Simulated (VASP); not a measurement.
# Sr2H3I (P-3m1) in VASP: further runs

Sr2H3I is run at these levels: PBEsol; tasks: single point, relaxation of cell and atoms.

Program: VASP 6.6.1. These are calculated values, not measurements. Logs are shortened: lines on timing, memory, paths and dates and some standing lists are left out, and cuts for length are marked.

## (1) The cell of the first run

It takes space group P-3m1 (No. 164, trigonal). The conventional cell has a = 4.175 Å, b = 4.175 Å, c = 7.525 Å, α = 90.00°, β = 90.00°, γ = 120.00°. Sr (site symmetry 3m) has 7 H at 2.43 to 2.76 Å within 3.2 Å. H (site symmetry -3m) has 6 H at 2.64 Å and 6 Sr at 2.76 Å within 3.5 Å. Within 3.3 Å of H (site symmetry 3m) lie 4 Sr at 2.43 to 2.44 Å and 6 H at 2.64 to 3.24 Å. Within 4.5 Å of I (site symmetry -3m) lie 6 Sr at 3.41 Å and 8 H at 3.60 to 3.76 Å and 6 I at 4.17 Å.

## (2) Single point, PBEsol

INCAR reads:

```
PREC = Accurate
ENCUT = 520
EDIFF = 1E-6
ISMEAR = 0
SIGMA = 0.02
LREAL = F
LASPH = T
NELM = 100
ALGO = Normal
ISIF = 2
LWAVE = F
LCHARG = F
GGA = PS
NBANDS = 24
```

KPOINTS reads:

```
Automatic mesh
0
Gamma
  6 6 4
```

POSCAR reads:

```
Sr2H3I
1.0
    4.1747609396      0.0000000000      0.0000000000
   -2.0873804698      3.6154490284      0.0000000000
    0.0000000000      0.0000000000      7.5247496071
Sr H I
2 3 1
Direct
    0.6666666667      0.3333333333      0.6800082939
    0.3333333333      0.6666666667      0.3199917061
    0.0000000000      0.0000000000      0.5000000000
    0.6666666667      0.3333333333      0.3559392246
    0.3333333333      0.6666666667      0.6440607754
    0.0000000000      0.0000000000      0.0000000000
```

Potentials or basis: VASP PAW PBE potentials, release 64 (Sr_sv, H, I).

Run with:

```
$ cat potpaw_PBE.64/Sr_sv/POTCAR potpaw_PBE.64/H/POTCAR potpaw_PBE.64/I/POTCAR > POTCAR
$ mpirun -np 1 vasp_std > vasp.out
```

OUTCAR:

```text
PREC = Accurate
   ENCUT = 520
   EDIFF = 1E-6
   ISMEAR = 0
   LREAL = F
   LASPH = T
   NELM = 100
   ISIF = 2
   GGA = PS

 ion  position               nearest neighbor table
   1  0.667  0.333  0.680-   5 2.43   5 2.43   5 2.43   4 2.44   3 2.76   3 2.76   3 2.76   6 3.41
                             6 3.41   6 3.41   2 3.63   2 3.63   2 3.63
   2  0.333  0.667  0.320-   4 2.43   4 2.43   4 2.43   5 2.44   3 2.76   3 2.76   3 2.76   6 3.41
                             6 3.41   6 3.41   1 3.63   1 3.63   1 3.63
   3  0.000  0.000  0.500-   1 2.76   2 2.76   2 2.76   1 2.76   1 2.76   2 2.76
   4  0.667  0.333  0.356-   2 2.43   2 2.43   2 2.43   1 2.44
   5  0.333  0.667  0.644-   1 2.43   1 2.43   1 2.43   2 2.44
   6  0.000  0.000  0.000-   1 3.41   2 3.41   2 3.41   1 3.41   1 3.41   2 3.41

  LATTYP: Found a hexagonal cell.
 ALAT       =     4.1747609396
 C/A-ratio  =     1.8024384428

  Lattice vectors:

 A1 = (   4.1747609396,   0.0000000000,   0.0000000000)
 A2 = (  -2.0873804698,   3.6154490284,   0.0000000000)
 A3 = (   0.0000000000,   0.0000000000,   7.5247496071)

Analysis of symmetry for initial positions (statically):
=====================================================================
 Subroutine PRICEL returns:
 Original cell was already a primitive cell.

 Routine SETGRP: Setting up the symmetry group for a
 hexagonal supercell.

 Subroutine GETGRP returns: Found 12 space group operations
 (whereof 12 operations were pure point group operations)
 out of a pool of 24 trial point group operations.

The static configuration has the point symmetry D_3d.

Analysis of symmetry for dynamics (positions and initial velocities):
=====================================================================
 Subroutine PRICEL returns:
 Original cell was already a primitive cell.

 Routine SETGRP: Setting up the symmetry group for a
 hexagonal supercell.

 Subroutine GETGRP returns: Found 12 space group operations
 (whereof 12 operations were pure point group operations)
 out of a pool of 24 trial point group operations.

The dynamic configuration has the point symmetry D_3d.

 Subroutine INISYM returns: Found 12 space group operations
 (whereof 12 operations are pure point group operations),
 and found     1 'primitive' translations

----------------------------------------------------------------------------------------

                                     Primitive cell

  volume of cell :     113.5758

  direct lattice vectors                    reciprocal lattice vectors
     4.174760940  0.000000000  0.000000000     0.239534674  0.138295408  0.000000000
    -2.087380470  3.615449028  0.000000000     0.000000000  0.276590817  0.000000000
     0.000000000  0.000000000  7.524749607     0.000000000  0.000000000  0.132894787

  length of vectors
     4.174760940  4.174760940  7.524749607     0.276590817  0.276590817  0.132894787

  position of ions in fractional coordinates (direct lattice)
     0.666666667  0.333333333  0.680008294
     0.333333333  0.666666667  0.319991706
     0.000000000  0.000000000  0.500000000
     0.666666667  0.333333333  0.355939225
     0.333333333  0.666666667  0.644060775
     0.000000000  0.000000000  0.000000000

  ion indices of the primitive-cell ions
   primitive index   ion index
                 1           1
                 2           2
                 3           3
                 4           4
                 5           5
                 6           6

----------------------------------------------------------------------------------------

 KPOINTS: Automatic mesh

Automatic generation of k-mesh.
 Grid dimensions read from file:
 generate k-points for:    6    6    4

 Generating k-lattice:

  Cartesian coordinates                     Fractional coordinates (reciprocal lattice)
     0.039922446  0.023049235  0.000000000     0.166666667  0.000000000  0.000000000
     0.000000000  0.046098469  0.000000000     0.000000000  0.166666667  0.000000000
     0.000000000  0.000000000  0.033223697     0.000000000  0.000000000  0.250000000

  Length of vectors
     0.046098469  0.046098469  0.033223697

  Shift w.r.t. Gamma in fractional coordinates (k-lattice)
     0.000000000  0.000000000  0.000000000

 Subroutine IBZKPT returns following result:
 ===========================================

 Found     24 irreducible k-points:

 Following reciprocal coordinates:
            Coordinates               Weight
  0.000000  0.000000  0.000000      1.000000
  0.166667 -0.000000  0.000000      6.000000
  0.333333  0.000000  0.000000      6.000000
  0.500000  0.000000  0.000000      3.000000
  0.166667  0.166667  0.000000      6.000000
  0.333333  0.166667  0.000000     12.000000
[... 16 lines left out ...]
  0.333333  0.166667  0.500000     12.000000
  0.333333  0.333333  0.500000      2.000000
   k-points           NKPTS =     24   k-points in BZ     NKDIM =     24   number of bands    NBANDS=     24
   number of dos      NEDOS =    301   number of ions     NIONS =      6
   total plane-waves  NPLWV =  57344
   dimension x,y,z NGX =    32 NGY =   32 NGZ =   56
   dimension x,y,z NGXF=    64 NGYF=   64 NGZF=  112
   ions per type =               2   3   1
   NGX,Y,Z   is equivalent  to a cutoff of  12.74, 12.74, 12.37 a.u.
   NGXF,Y,Z  is equivalent  to a cutoff of  25.49, 25.49, 24.74 a.u.
 SYSTEM =  unknown system
   PREC   = accura    normal or accurate (medium, high low for compatibility)
   ISTART =      0    job   : 0-new  1-cont  2-samecut
   ICHARG =      2    charge: 1-file 2-atom 10-const
   ISPIN  =      1    spin polarized calculation?
   LNONCOLLINEAR =      F non collinear calculations
   LSORBIT =      F    spin-orbit coupling
   LASPH  =      T    aspherical Exc in radial PAW
   ENCUT  =  520.0 eV  38.22 Ry    6.18 a.u.   7.76  7.76 13.99*2*pi/ulx,y,z
   NELM   =    100;   NELMIN=  2; NELMDL= -5     # of ELM steps
   EDIFF  = 0.1E-05   stopping-criterion for ELM
   LREAL  =      F    real-space projection
   EDIFFG = 0.1E-04   stopping-criterion for IOM
   NSW    =      0    number of steps for IOM
   IBRION =     -1    ionic relax: 0-MD 1-quasi-New 2-CG
   NFREE  =      0    steps in history (QN), initial steepest desc. (CG)
   ISIF   =      2    stress and relaxation
   ISYM   =      2    0-nonsym 1-usesym 2-fastsym
   POTIM  = 0.5000    time-step for ionic-motion
   TEBEG  =    0.0;   TEEND  =   0.0 temperature during run
   PSTRESS=    0.0 pullay stress
   NELECT =      30.0000    total number of electrons
   NUPDOWN=      -1.0000    fix difference up-down
   EMIN   =  10.00;   EMAX   =-10.00  energy-range for DOS
   EFERMI =   0.00;   METHOD = LEGACY
   ISMEAR =     0;   SIGMA  =   0.02  broadening in eV -4-tet -1-fermi 0-gaus
   EFERMI_NEDOS =   21; number of points for ismear=-14 and -15
   IALGO  =     38    algorithm
   IMIX   =      4    mixing-type and parameters
     AMIX     =   0.40;   BMIX     =  1.00
     AMIX_MAG =   1.60;   BMIX_MAG =  1.00
  volume/ion in A,a.u.               =      18.93       127.74
  Fermi-wavevector in a.u.,A,eV,Ry     =   1.050397  1.984962 15.011755  1.103333
  Thomas-Fermi vector in A             =   2.185398
   LORBIT       =      0    0 simple, 1 ext, 2 COOP (PROOUT), +10 PAW based schemes
   GGA     = PS    functional components
   LHFCALC =     F    Hartree Fock is set to
   AEXX    =    0.0000 exact exchange contribution
   IVDW    =     0    specifies the selected vdW correction
   LEPSILON=     F    determine dielectric tensor
   LRPA    =     F    only Hartree local field effects (RPA)
 non-spin polarized calculation
 Gauss-broadening in eV      SIGMA  =   0.02
  energy-cutoff  :      520.00
  volume of cell :      113.58
 maximum number of plane-waves:      3088
 NGX is ok and might be reduce to    32
   NGX = 15   NGY = 15   NGZ = 27

 number of electron      29.9999999 magnetization

 Free energy of the ion-electron system (eV)
  ---------------------------------------------------
  ext. energy  EPLUGINS =         0.00000000
  ---------------------------------------------------
  free energy    TOTEN  =       -20.65008402 eV

  energy without entropy =      -20.65008402  energy(sigma->0) =      -20.65008402

 E-fermi :   3.5873     XC(G=0):  -9.1256

 val. band max:        3.4731251136   @ k =   0.0000   0.0000   0.5000
 cond. band min:       5.3597114503   @ k =   0.5000   0.0000   0.5000
 fundamental gap:      1.8865863367
 Fermi energy:         3.5872999391

 k-point     1 :       0.0000    0.0000    0.0000
  band No.  band energies     occupation
      1     -31.6172      2.00000
      2     -31.5561      2.00000
      3     -14.0369      2.00000
      4     -13.5781      2.00000
      5     -13.5781      2.00000
      6     -13.5683      2.00000
[... 16 lines left out ...]
     23       7.5942      0.00000
     24       9.2353      0.00000

 k-point     2 :       0.1667   -0.0000    0.0000
  band No.  band energies     occupation
      1     -31.6096      2.00000
      2     -31.5557      2.00000
      3     -14.0001      2.00000
      4     -13.6999      2.00000
      5     -13.6008      2.00000
      6     -13.5590      2.00000
[... 16 lines left out ...]
     23       8.0753      0.00000
     24       8.6161      0.00000

 k-point     3 :       0.3333    0.0000    0.0000
  band No.  band energies     occupation
      1     -31.5923      2.00000
      2     -31.5571      2.00000
      3     -13.9436      2.00000
      4     -13.8578      2.00000
      5     -13.6478      2.00000
      6     -13.6423      2.00000
[... 16 lines left out ...]
     23       9.1198      0.00000
     24       9.1309      0.00000

 k-point     4 :       0.5000    0.0000    0.0000
  band No.  band energies     occupation
      1     -31.5808      2.00000
      2     -31.5607      2.00000
      3     -13.9427      2.00000
      4     -13.9295      2.00000
      5     -13.6619      2.00000
      6     -13.6151      2.00000
[... 16 lines left out ...]
     23       9.3955      0.00000
     24       9.7649      0.00000

 k-point     5 :       0.1667    0.1667    0.0000
  band No.  band energies     occupation
      1     -31.5970      2.00000
      2     -31.5564      2.00000
      3     -13.9520      2.00000
      4     -13.7946      2.00000
      5     -13.7026      2.00000
      6     -13.5786      2.00000
[... 16 lines left out ...]
     23       8.7756      0.00000
     24       9.0392      0.00000

 k-point     6 :       0.3333    0.1667    0.0000
  band No.  band energies     occupation
      1     -31.5809      2.00000
      2     -31.5606      2.00000
      3     -13.9259      2.00000
      4     -13.8900      2.00000
      5     -13.7451      2.00000
      6     -13.6034      2.00000
[... 16 lines left out ...]
     23       9.3514      0.00000
     24       9.7612      0.00000
[... 379 lines left out ...]
 k-point    21 :       0.5000    0.0000    0.5000
  band No.  band energies     occupation
      1     -31.5806      2.00000
      2     -31.5608      2.00000
      3     -13.9562      2.00000
      4     -13.9417      2.00000
      5     -13.6582      2.00000
      6     -13.6073      2.00000
[... 16 lines left out ...]
     23       9.5888      0.00000
     24       9.6503      0.00000

 k-point    22 :       0.1667    0.1667    0.5000
  band No.  band energies     occupation
      1     -31.5967      2.00000
      2     -31.5567      2.00000
      3     -13.9345      2.00000
      4     -13.8380      2.00000
      5     -13.6746      2.00000
      6     -13.5648      2.00000
[... 16 lines left out ...]
     23       8.8551      0.00000
     24       9.7405      0.00000

 k-point    23 :       0.3333    0.1667    0.5000
  band No.  band energies     occupation
      1     -31.5807      2.00000
      2     -31.5608      2.00000
      3     -13.9327      2.00000
      4     -13.9069      2.00000
      5     -13.7248      2.00000
      6     -13.5996      2.00000
[... 16 lines left out ...]
     23       9.2909      0.00000
     24       9.6846      0.00000

 k-point    24 :       0.3333    0.3333    0.5000
  band No.  band energies     occupation
      1     -31.5687      2.00000
      2     -31.5687      2.00000
      3     -13.8950      2.00000
      4     -13.8950      2.00000
      5     -13.7975      2.00000
      6     -13.6299      2.00000
[... 16 lines left out ...]
     23       8.4046      0.00000
     24       9.0638      0.00000

------------------------ aborting loop because EDIFF is reached ----------------------------------------

  FORCE on cell =-STRESS in cart. coord.  units (eV):
  Direction    XX          YY          ZZ          XY          YZ          ZX
  --------------------------------------------------------------------------------------
  -------------------------------------------------------------------------------------
  Total        0.0782441      0.0782441      0.0827196     -0.0000000     -0.0000000      0.0000000
  in kB        1.1037639      1.1037639      1.1668992     -0.0000000     -0.0000000      0.0000000
  external PRESSURE =       1.1248090 kB  Pullay stress =       0.0000000 kB

 VOLUME and BASIS-vectors are now :
 -----------------------------------------------------------------------------
  energy-cutoff  :      520.00
  volume of cell :      113.58
      direct lattice vectors                 reciprocal lattice vectors
     4.174760940  0.000000000  0.000000000     0.239534674  0.138295408  0.000000000
    -2.087380470  3.615449028  0.000000000     0.000000000  0.276590817  0.000000000
     0.000000000  0.000000000  7.524749607     0.000000000  0.000000000  0.132894787

 POSITION                                       TOTAL-FORCE (eV/Angst)
 -----------------------------------------------------------------------------------
      2.08738      1.20515      5.11689         0.000000      0.000000      0.016040
     -0.00000      2.41030      2.40786        -0.000000     -0.000000     -0.016040
      0.00000      0.00000      3.76237        -0.000000      0.000000      0.000000
      2.08738      1.20515      2.67835         0.000000      0.000000     -0.004972
     -0.00000      2.41030      4.84640        -0.000000      0.000000      0.004972
      0.00000      0.00000      0.00000        -0.000000      0.000000      0.000000
 -----------------------------------------------------------------------------------
    total drift:                                0.000000      0.000000     -0.000000

  FREE ENERGIE OF THE ION-ELECTRON SYSTEM (eV)
  ---------------------------------------------------
  free  energy   TOTEN  =       -20.6500840225 eV

  energy  without entropy=      -20.6500840225  energy(sigma->0) =      -20.65008402
```

Run time: 38 s. Hardware: 1 thread of Intel Xeon Platinum 8488C (Sapphire Rapids), shared host; peak memory 0.26 GiB.

Results:

* Free energy: -20.6501 eV
* Pressure: 0.1 GPa
* Largest force: 0.016 eV/Å
* Band gap on the k mesh: 1.89 eV (least direct gap 2.48 eV)

Forces in eV/Å, atoms in the order of the input:
```
Sr   0.000  0.000  0.016
Sr   0.000  0.000 -0.016
H    0.000  0.000  0.000
H    0.000  0.000 -0.005
H    0.000  0.000  0.005
I    0.000  0.000  0.000
```

Levels at points of the mesh, in eV from the valence-band top:
```csv
k point,band 13,band 14,band 15,band 16,band 17,band 18
"(0.00, 0.00, 0.00)",-2.55,-2.55,-0.12,2.60,2.72,2.72
"(0.50, 0.00, 0.00)",-3.07,-2.88,-2.76,2.40,3.12,3.27
"(0.00, 0.00, 0.50)",-2.57,-2.57,0.00,2.48,2.48,2.48
"(0.50, 0.00, 0.50)",-3.14,-2.96,-2.57,1.89,2.51,2.92
```

Caveat: the PAW data sets were made with another functional, which shifts forces and pressure a little; spin-orbit coupling is left out, which moves the levels of the heavy elements. A k mesh can miss the band edges.

(Continued in part 2 of 2.)
